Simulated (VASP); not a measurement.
## Mg3Mn: single point with PBE

Mg3Mn:

```
CELL_PARAMETERS angstrom
3.09514 0.00000 0.00000
0.00000 4.90047 0.00000
0.00000 0.00000 5.30145
ATOMIC_POSITIONS crystal
Mn 0.01417 0.01112 0.16855
Mg 0.00522 0.49810 0.83837
Mg 0.49081 0.49437 0.32422
Mg 0.49037 0.99285 0.66604
```

The cell comes from a database or a generator and needn't be the stable form of this composition.

The cell isn't the ideal one: atoms moved at random, drawn with an rms of 0.05 Å.

- Program: VASP 6.6.1
- Task: single point
- Functional: PBE
- Potentials or basis: VASP PAW PBE potentials, release 64 (Mn_pv, Mg)
- Cutoff: 520 eV
- k mesh: 9 × 6 × 5
- Occupations: fermi-dirac, width 0.05 eV
- Spin: collinear spin, ferromagnetic start
- Starting moments: [4.0, 0.0, 0.0, 0.0] μB

| Property | Result |
| --- | --- |
| Pressure | -0.1 GPa |
| Largest force | 0.294 eV/Å |
| Band gap on the k mesh | none (metal or under the smearing width) |
| Net moment | 3.73 μB per cell |
| Site moments | Mn +3.71; Mg -0.00, -0.03 μB |
| Valence electrons inside the program's atomic spheres | Mn 11.39; Mg 0.38, 0.37 |

Forces in eV/Å, atoms in the order of the input:
```
Mn  -0.155 -0.249 -0.005
Mg  -0.102 -0.014  0.117
Mg   0.132  0.152 -0.111
Mg   0.124  0.111 -0.002
```

Stress tensor (GPa, compression positive):
```
-0.28  0.07  0.18
 0.07 -0.02 -0.06
 0.18 -0.06 -0.11
```

Levels at points of the mesh, in eV from the Fermi level:
Spin up:
```
           k point  band 8  band 9  band 10  band 11  band 12  band 13  band 14  band 15
(0.00, 0.00, 0.00)   -2.00   -2.00    -1.83    -1.35    -1.21     0.53     3.48     4.36
(0.00, 0.50, 0.00)   -2.57   -2.01    -1.99    -0.84    -0.57     0.87     0.96     6.25
```
Spin down:
| k point | band 4 | band 5 | band 6 | band 7 | band 8 | band 9 | band 10 | band 11 | band 12 | band 13 |
| --- | --- | --- | --- | --- | --- | --- | --- | --- | --- | --- |
| (0.00, 0.00, 0.00) | -7.07 | -2.32 | -1.80 | -1.27 | -1.09 | 0.27 | 0.64 | 1.44 | 1.47 | 2.40 |
| (0.00, 0.50, 0.00) | -5.63 | -5.36 | -1.20 | -0.88 | -0.62 | -0.37 | 0.47 | 1.42 | 1.44 | 2.42 |

Wall time 3.9 min on 1 thread of AMD EPYC 9R45 96-Core Processor (Zen 5) (shared host), peak memory 0.44 GiB.
